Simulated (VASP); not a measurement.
# GdAl2: structure and properties in VASP, part 2 of 11

Wanted: the relaxed cell of GdAl2 and its properties. The start is a computed cell from the Materials Project.

VASP 6.6.1, plane waves and PAW; the level of theory is named at each step.

So far: Starting point; Magnetic order: ferromagnetic.

### 2. Magnetic order: ferromagnetic (continued)

Level of this step: SCAN, DFT+U (Gd f 5 eV), spin-polarised from a ferromagnetic start; plane waves and PAW (Gd, Al) (VASP).

From OUTCAR (step 2):

```text
ion  position               nearest neighbor table
   1  0.500  0.500  0.500-   5 3.27   4 3.27   6 3.27   3 3.27   3 3.27   6 3.27   3 3.27   4 3.27
                             5 3.27   4 3.27   5 3.27   6 3.27   2 3.41   2 3.41   2 3.41   2 3.41
   2  0.750  0.750  0.750-   6 3.27   4 3.27   5 3.27   3 3.27   4 3.27   5 3.27   3 3.27   5 3.27
                             6 3.27   3 3.27   4 3.27   6 3.27   1 3.41   1 3.41   1 3.41   1 3.41
   3  0.125  0.125  0.125-   4 2.79   5 2.79   6 2.79   6 2.79   5 2.79   4 2.79   1 3.27   2 3.27
                             1 3.27   2 3.27   1 3.27   2 3.27
   4  0.625  0.125  0.125-   3 2.79   6 2.79   5 2.79   3 2.79   5 2.79   6 2.79   2 3.27   1 3.27
                             2 3.27   1 3.27   1 3.27   2 3.27
   5  0.125  0.625  0.125-   3 2.79   6 2.79   3 2.79   4 2.79   6 2.79   4 2.79   1 3.27   2 3.27
                             2 3.27   1 3.27   1 3.27   2 3.27
   6  0.125  0.125  0.625-   3 2.79   3 2.79   4 2.79   5 2.79   5 2.79   4 2.79   1 3.27   2 3.27
                             1 3.27   2 3.27   1 3.27   2 3.27

  LATTYP: Found a face centered cubic cell.
 ALAT       =     7.8843878230

 Subroutine GETGRP returns: Found 48 space group operations
 (whereof 24 operations were pure point group operations)

The static configuration has the point symmetry T_d .
 The point group associated with its full space group is O_h .

 Found     10 irreducible k-points:

   k-points           NKPTS =     10   k-points in BZ     NKDIM =     10   number of bands    NBANDS=     42

   dimension x,y,z NGX =    40 NGY =   40 NGZ =   40
   dimension x,y,z NGXF=    80 NGYF=   80 NGZF=   80

   ENCUT  =  450.0 eV  33.07 Ry    5.75 a.u.   9.64  9.64  9.64*2*pi/ulx,y,z

   NELECT =      48.0000    total number of electrons

 k-points in reciprocal lattice and weights: Automatic mesh
   0.00000000  0.00000000  0.00000000       0.008
   0.20000000  0.00000000  0.00000000       0.064
   0.40000000  0.00000000  0.00000000       0.064
   0.20000000  0.20000000  0.00000000       0.048
   0.40000000  0.20000000  0.00000000       0.192
  -0.40000000  0.20000000  0.00000000       0.192
  -0.20000000  0.20000000  0.00000000       0.096
   0.40000000  0.40000000  0.00000000       0.048
  -0.40000000  0.40000000  0.00000000       0.096
  -0.40000000  0.40000000  0.20000000       0.192

atom =   1  type =  1  l = 3

 onsite density matrix

spin component  1

  0.9896 -0.0000 -0.0001 -0.0000  0.0000 -0.0000  0.0000
 -0.0000  0.9887  0.0000 -0.0000 -0.0000 -0.0000  0.0000
 -0.0001  0.0000  0.9896 -0.0000  0.0000 -0.0000  0.0000
 -0.0000 -0.0000 -0.0000  0.9895  0.0000  0.0000  0.0000
  0.0000 -0.0000  0.0000  0.0000  0.9896 -0.0000  0.0001
 -0.0000 -0.0000 -0.0000  0.0000 -0.0000  0.9897  0.0000
  0.0000  0.0000  0.0000  0.0000  0.0001  0.0000  0.9896

spin component  2

  0.0019  0.0000  0.0002  0.0000  0.0000  0.0000 -0.0000
  0.0000  0.0008  0.0000 -0.0000 -0.0000 -0.0000  0.0000
  0.0002  0.0000  0.0018  0.0000  0.0000 -0.0000 -0.0000
  0.0000 -0.0000  0.0000  0.0020 -0.0000 -0.0000 -0.0000
  0.0000 -0.0000  0.0000 -0.0000  0.0018 -0.0000 -0.0002
  0.0000 -0.0000 -0.0000 -0.0000 -0.0000  0.0016  0.0000
 -0.0000  0.0000 -0.0000 -0.0000 -0.0002  0.0000  0.0019

 occupancies and eigenvectors

  o =  0.0008  v =  0.0000  0.0000  0.0000  0.0000  0.0000  0.0000  0.0000  0.0000 -1.0000 -0.0000 -0.0000  0.0000 -0.0000 -0.0000      0.0000  0.0000  0.0000  0.0000  0.0000  0.0000  0.0000  0.0000  0.0000  0.0000  0.0000  0.0000  0.0000  0.0000
  o =  0.0016  v =  0.0000  0.0000  0.0000  0.0000  0.0000  0.0000  0.0000 -0.0000 -0.0000  0.0001 -0.0000 -0.7906 -0.0001 -0.6124      0.0000  0.0000  0.0000  0.0000  0.0000  0.0000  0.0000  0.0000  0.0000  0.0000  0.0000  0.0000  0.0000  0.0000
  o =  0.0016  v =  0.0000  0.0000  0.0000  0.0000  0.0000  0.0000  0.0000  0.6124  0.0000 -0.7906 -0.0000 -0.0001 -0.0001 -0.0000      0.0000  0.0000  0.0000  0.0000  0.0000  0.0000  0.0000  0.0000  0.0000  0.0000  0.0000  0.0000  0.0000  0.0000
  o =  0.0016  v =  0.0000  0.0000  0.0000  0.0000  0.0000  0.0000  0.0000 -0.0000  0.0000  0.0001 -0.0000  0.0001 -1.0000  0.0001      0.0000  0.0000  0.0000  0.0000  0.0000  0.0000  0.0000  0.0000  0.0000  0.0000  0.0000  0.0000  0.0000  0.0000
  o =  0.0020  v =  0.0000  0.0000  0.0000  0.0000  0.0000  0.0000  0.0000  0.7906 -0.0000  0.6124 -0.0000 -0.0006 -0.0000  0.0008      0.0000  0.0000  0.0000  0.0000  0.0000  0.0000  0.0000  0.0000  0.0000  0.0000  0.0000  0.0000  0.0000  0.0000
  o =  0.0020  v =  0.0000  0.0000  0.0000  0.0000  0.0000  0.0000  0.0000 -0.0008 -0.0000 -0.0006  0.0000 -0.6124  0.0000  0.7906      0.0000  0.0000  0.0000  0.0000  0.0000  0.0000  0.0000  0.0000  0.0000  0.0000  0.0000  0.0000  0.0000  0.0000
  o =  0.0020  v =  0.0000  0.0000  0.0000  0.0000  0.0000  0.0000  0.0000 -0.0000  0.0000 -0.0000 -1.0000 -0.0000  0.0000  0.0000      0.0000  0.0000  0.0000  0.0000  0.0000  0.0000  0.0000  0.0000  0.0000  0.0000  0.0000  0.0000  0.0000  0.0000
  o =  0.9887  v = -0.0000  1.0000 -0.0000 -0.0000  0.0000  0.0000  0.0000  0.0000  0.0000  0.0000  0.0000  0.0000  0.0000  0.0000      0.0000  0.0000  0.0000  0.0000  0.0000  0.0000  0.0000  0.0000  0.0000  0.0000  0.0000  0.0000  0.0000  0.0000
  o =  0.9895  v =  0.0000 -0.0000  0.0000  0.0382 -0.6119 -0.0000  0.7900  0.0000  0.0000  0.0000  0.0000  0.0000  0.0000  0.0000      0.0000  0.0000  0.0000  0.0000  0.0000  0.0000  0.0000  0.0000  0.0000  0.0000  0.0000  0.0000  0.0000  0.0000
  o =  0.9895  v =  0.0000  0.0000  0.0000  0.9993  0.0234 -0.0000 -0.0302  0.0000  0.0000  0.0000  0.0000  0.0000  0.0000  0.0000      0.0000  0.0000  0.0000  0.0000  0.0000  0.0000  0.0000  0.0000  0.0000  0.0000  0.0000  0.0000  0.0000  0.0000
  o =  0.9895  v =  0.7906  0.0000  0.6124 -0.0000  0.0000  0.0000 -0.0000  0.0000  0.0000  0.0000  0.0000  0.0000  0.0000  0.0000      0.0000  0.0000  0.0000  0.0000  0.0000  0.0000  0.0000  0.0000  0.0000  0.0000  0.0000  0.0000  0.0000  0.0000
  o =  0.9897  v = -0.0000  0.0000  0.0000 -0.0000  0.0276 -0.9994  0.0214  0.0000  0.0000  0.0000  0.0000  0.0000  0.0000  0.0000      0.0000  0.0000  0.0000  0.0000  0.0000  0.0000  0.0000  0.0000  0.0000  0.0000  0.0000  0.0000  0.0000  0.0000
  o =  0.9897  v = -0.0000  0.0000  0.0000  0.0000 -0.7901 -0.0349 -0.6120  0.0000  0.0000  0.0000  0.0000  0.0000  0.0000  0.0000      0.0000  0.0000  0.0000  0.0000  0.0000  0.0000  0.0000  0.0000  0.0000  0.0000  0.0000  0.0000  0.0000  0.0000
[...]
o =  0.0020  v =  0.0000  0.0000  0.0000  0.0000  0.0000  0.0000  0.0000  0.0000 -0.0000  0.0000  1.0000 -0.0000 -0.0000  0.0001      0.0000  0.0000  0.0000  0.0000  0.0000  0.0000  0.0000  0.0000  0.0000  0.0000  0.0000  0.0000  0.0000  0.0000
  o =  0.0020  v =  0.0000  0.0000  0.0000  0.0000  0.0000  0.0000  0.0000  0.7906  0.0000  0.6124 -0.0000 -0.0000 -0.0000  0.0000      0.0000  0.0000  0.0000  0.0000  0.0000  0.0000  0.0000  0.0000  0.0000  0.0000  0.0000  0.0000  0.0000  0.0000
  o =  0.0020  v =  0.0000  0.0000  0.0000  0.0000  0.0000  0.0000  0.0000 -0.0000  0.0000 -0.0000 -0.0001 -0.6124  0.0000  0.7906      0.0000  0.0000  0.0000  0.0000  0.0000  0.0000  0.0000  0.0000  0.0000  0.0000  0.0000  0.0000  0.0000  0.0000
  o =  0.9887  v =  0.0000 -1.0000 -0.0000 -0.0000 -0.0000  0.0000  0.0000  0.0000  0.0000  0.0000  0.0000  0.0000  0.0000  0.0000      0.0000  0.0000  0.0000  0.0000  0.0000  0.0000  0.0000  0.0000  0.0000  0.0000  0.0000  0.0000  0.0000  0.0000
  o =  0.9895  v = -0.7906  0.0000 -0.6124 -0.0000  0.0000 -0.0000  0.0000  0.0000  0.0000  0.0000  0.0000  0.0000  0.0000  0.0000      0.0000  0.0000  0.0000  0.0000  0.0000  0.0000  0.0000  0.0000  0.0000  0.0000  0.0000  0.0000  0.0000  0.0000
  o =  0.9895  v =  0.0000  0.0000  0.0000  0.0184 -0.6123 -0.0000  0.7904  0.0000  0.0000  0.0000  0.0000  0.0000  0.0000  0.0000      0.0000  0.0000  0.0000  0.0000  0.0000  0.0000  0.0000  0.0000  0.0000  0.0000  0.0000  0.0000  0.0000  0.0000
  o =  0.9895  v =  0.0000 -0.0000 -0.0000  0.9998  0.0112 -0.0000 -0.0145  0.0000  0.0000  0.0000  0.0000  0.0000  0.0000  0.0000      0.0000  0.0000  0.0000  0.0000  0.0000  0.0000  0.0000  0.0000  0.0000  0.0000  0.0000  0.0000  0.0000  0.0000
  o =  0.9897  v =  0.6124  0.0000 -0.7906 -0.0000  0.0000 -0.0000  0.0000  0.0000  0.0000  0.0000  0.0000  0.0000  0.0000  0.0000      0.0000  0.0000  0.0000  0.0000  0.0000  0.0000  0.0000  0.0000  0.0000  0.0000  0.0000  0.0000  0.0000  0.0000
  o =  0.9897  v =  0.0000 -0.0000 -0.0000 -0.0000 -0.7566 -0.2898 -0.5861  0.0000  0.0000  0.0000  0.0000  0.0000  0.0000  0.0000      0.0000  0.0000  0.0000  0.0000  0.0000  0.0000  0.0000  0.0000  0.0000  0.0000  0.0000  0.0000  0.0000  0.0000
  o =  0.9897  v =  0.0000  0.0000 -0.0000  0.0000 -0.2291  0.9571 -0.1775  0.0000  0.0000  0.0000  0.0000  0.0000  0.0000  0.0000      0.0000  0.0000  0.0000  0.0000  0.0000  0.0000  0.0000  0.0000  0.0000  0.0000  0.0000  0.0000  0.0000  0.0000

 average (electrostatic) potential at core
       1 -46.1286       2 -46.1286       3 -77.2425       4 -77.2425       5 -77.2425
       6 -77.2425

 E-fermi :   5.8730

 spin component 1
 k-point     1 :       0.0000    0.0000    0.0000
  band No.  band energies     occupation
    ...
     28       3.2063      1.00000
     29       3.2063      1.00000
     30       3.2775      1.00000
     31       3.2775      1.00000
     32       3.2777      1.00000
     33       5.8893      0.43106
     34       8.0942     -0.00000
     35       8.0942     -0.00000
     36       8.0947     -0.00000
     37       9.5123     -0.00000
    ...

 k-point     2 :       0.2000    0.0000    0.0000
  band No.  band energies     occupation
    ...
     28       3.4578      1.00000
     29       3.4578      1.00000
     30       4.1467      1.00000
     31       4.1469      1.00000
     32       4.4817      1.00000
     33       6.8101     -0.00000
     34       7.5770     -0.00000
     35       8.1247     -0.00000
     36       8.1250     -0.00000
     37       8.9190     -0.00000
    ...

 k-point     3 :       0.4000    0.0000    0.0000
  band No.  band energies     occupation
    ...
     28       3.8607      1.00000
     29       3.8607      1.00000
     30       4.9312      1.00000
     31       4.9844      1.00000
     32       4.9848      1.00000
     33       7.4006     -0.00000
     34       7.7041     -0.00000
     35       7.7041     -0.00000
     36       8.4758     -0.00000
     37       8.6070     -0.00000
    ...

 k-point     4 :       0.2000    0.2000    0.0000
  band No.  band energies     occupation
    ...
     28       3.0790      1.00000
     29       3.5702      1.00000
     30       4.2310      1.00000
     31       4.2312      1.00000
     32       4.6969      1.00000
     33       7.2343     -0.00000
     34       7.9290     -0.00000
     35       7.9293     -0.00000
     36       7.9747     -0.00000
     37       8.3403     -0.00000
    ...

 k-point     5 :       0.4000    0.2000    0.0000
  band No.  band energies     occupation
    ...
     28       3.6355      1.00000
     29       4.0852      1.00000
     30       4.3738      1.00000
     31       4.9348      1.00000
     32       5.4267      1.00353
     33       7.1071     -0.00000
     34       7.2452     -0.00000
     35       7.6431     -0.00000
     36       8.0109     -0.00000
     37       8.5885     -0.00000
    ...

 k-point     6 :      -0.4000    0.2000    0.0000
  band No.  band energies     occupation
    ...
     28       3.7340      1.00000
     29       4.0901      1.00000
     30       4.6873      1.00000
     31       5.1622      1.00000
     32       5.6853      1.01751
     33       6.4124     -0.00046
     34       7.1267     -0.00000
     35       7.2875     -0.00000
     36       8.7854     -0.00000
     37       8.9821     -0.00000
    ...

  Total       -0.3396492     -0.3396492     -0.3396492      0.0000000      0.0000000      0.0000000
  in kB       -4.4411685     -4.4411685     -4.4411685      0.0000000      0.0000000      0.0000000
  external PRESSURE =      -4.4411685 kB  Pullay stress =       0.0000000 kB

  energy-cutoff  :      450.00
  volume of cell :      122.53
      direct lattice vectors                 reciprocal lattice vectors
     0.000000000  3.942193911  3.942193911    -0.126832929  0.126832929  0.126832929
     3.942193911  0.000000000  3.942193911     0.126832929 -0.126832929  0.126832929
     3.942193911  3.942193911  0.000000000     0.126832929  0.126832929 -0.126832929

 POSITION                                       TOTAL-FORCE (eV/Angst)
 -----------------------------------------------------------------------------------
      3.94219      3.94219      3.94219        -0.000000     -0.000000     -0.000000
      5.91329      5.91329      5.91329         0.000000      0.000000      0.000000
      0.98555      0.98555      0.98555        -0.000000      0.000000     -0.000000
      0.98555      2.95665      2.95665         0.000000      0.000000     -0.000000
      2.95665      0.98555      2.95665        -0.000000      0.000000     -0.000000
      2.95665      2.95665      0.98555        -0.000000      0.000000     -0.000000
 -----------------------------------------------------------------------------------
    total drift:                               -0.000000     -0.000000      0.000000

  FREE ENERGIE OF THE ION-ELECTRON SYSTEM (eV)
  ---------------------------------------------------
  free  energy   TOTEN  =      -146.8060682992 eV

  energy  without entropy=     -146.8094721079  energy(sigma->0) =     -146.80720290

 total charge
# of ion       s       p       d       f       tot
--------------------------------------------------
    1        2.050   5.596   0.683   6.932  15.262
    2        2.050   5.596   0.683   6.932  15.262
    3        0.421   0.397   0.000   0.000   0.818
    4        0.421   0.397   0.000   0.000   0.818
    5        0.421   0.397   0.000   0.000   0.818
    6        0.421   0.397   0.000   0.000   0.818
--------------------------------------------------
tot          5.784  12.780   1.367  13.865  33.796

 magnetization (x)
# of ion       s       p       d       f       tot
--------------------------------------------------
    1        0.016  -0.076   0.333   6.909   7.182
    2        0.016  -0.076   0.333   6.909   7.182
    3       -0.012  -0.012   0.000   0.000  -0.024
    4       -0.012  -0.012   0.000   0.000  -0.024
    5       -0.012  -0.012   0.000   0.000  -0.024
    6       -0.012  -0.012   0.000   0.000  -0.024
--------------------------------------------------
tot         -0.016  -0.199   0.666  13.819  14.269

[... 6 further parts left out ...]
```

The k-mesh is coarse for a metal. The PAW data sets were made with PBE, which is usual practice but a small mismatch for other functionals.

This step gave:

| Item | Value |
| --- | --- |
| SCF cycles | 26 |
| electrons | 48 |
| bands | 42 |
| irreducible k-points | 10 |
| symmetry operations | 48 |
| free energy (TOTEN) | -146.8061 eV |
| energy at zero smearing | -146.8072 eV |
| Fermi energy | 5.873 eV |
| pressure | -0.4441 GPa |
| moment of the cell, from the last line of the log | 15.56 μB |
| metallic | yes |

Spin moment in the PAW sphere by atom:

```
atom  spin moment in the PAW sphere (μB)
 Gd1                                7.18
 Gd2                                7.18
 Al3                               -0.02
 Al4                               -0.02
 Al5                               -0.02
 Al6                               -0.02
```

The run ends ferromagnetic with a largest moment of 7.18 μB, and the mesh shows no gap.

Measured cost of this study's runs, whether or not they are used above (VASP, SCAN+U, spin-polarised, GdAl2, cutoff 450 eV), all on 8 MPI ranks of Intel Xeon 6975P-C (Granite Rapids), shared host:

| run | atoms | k-mesh | runs | wall time |
| --- | --- | --- | --- | --- |
| SCF | 6 | 5×5×5 | 3 | 53 to 99 s each |
| SCF | 12 | 5×5×5 | 1 | 11 min |
| SCF | 12 | 4×4×3 | 1 | 6.5 min |
| cell relaxation | 6 | 5×5×5 | 1 | 2.8 min |
| SCF and bands | 6 | 5×5×5 | 1 | 8.6 min |
| SCF and DOS | 6 | 7×7×7 | 1 | 2.2 min |
| finite displacements | 6 | 7×7×7 | 1 | 24 min |

(Part 2 of 11 ends here.)

[Lines on the potential files, build, host, timing and source positions are cut from VASP's logs without a mark.]

[Logs are printed without paths, hosts, clocks, repeated set-up lines and the standing remarks that a program may print on its own settings, such as how far it seeks lower states.]

[Hosts, paths, dates, database ids (printed as entryN), source tags and the programs' standing remarks are cut or masked in the printed files.]

[A measured line is paired with the nearest computed mode of its activity, which favours agreement.]

[In band tables of VASP the shares of atoms and orbitals are scaled to a sum of 1 inside the atoms' spheres.]
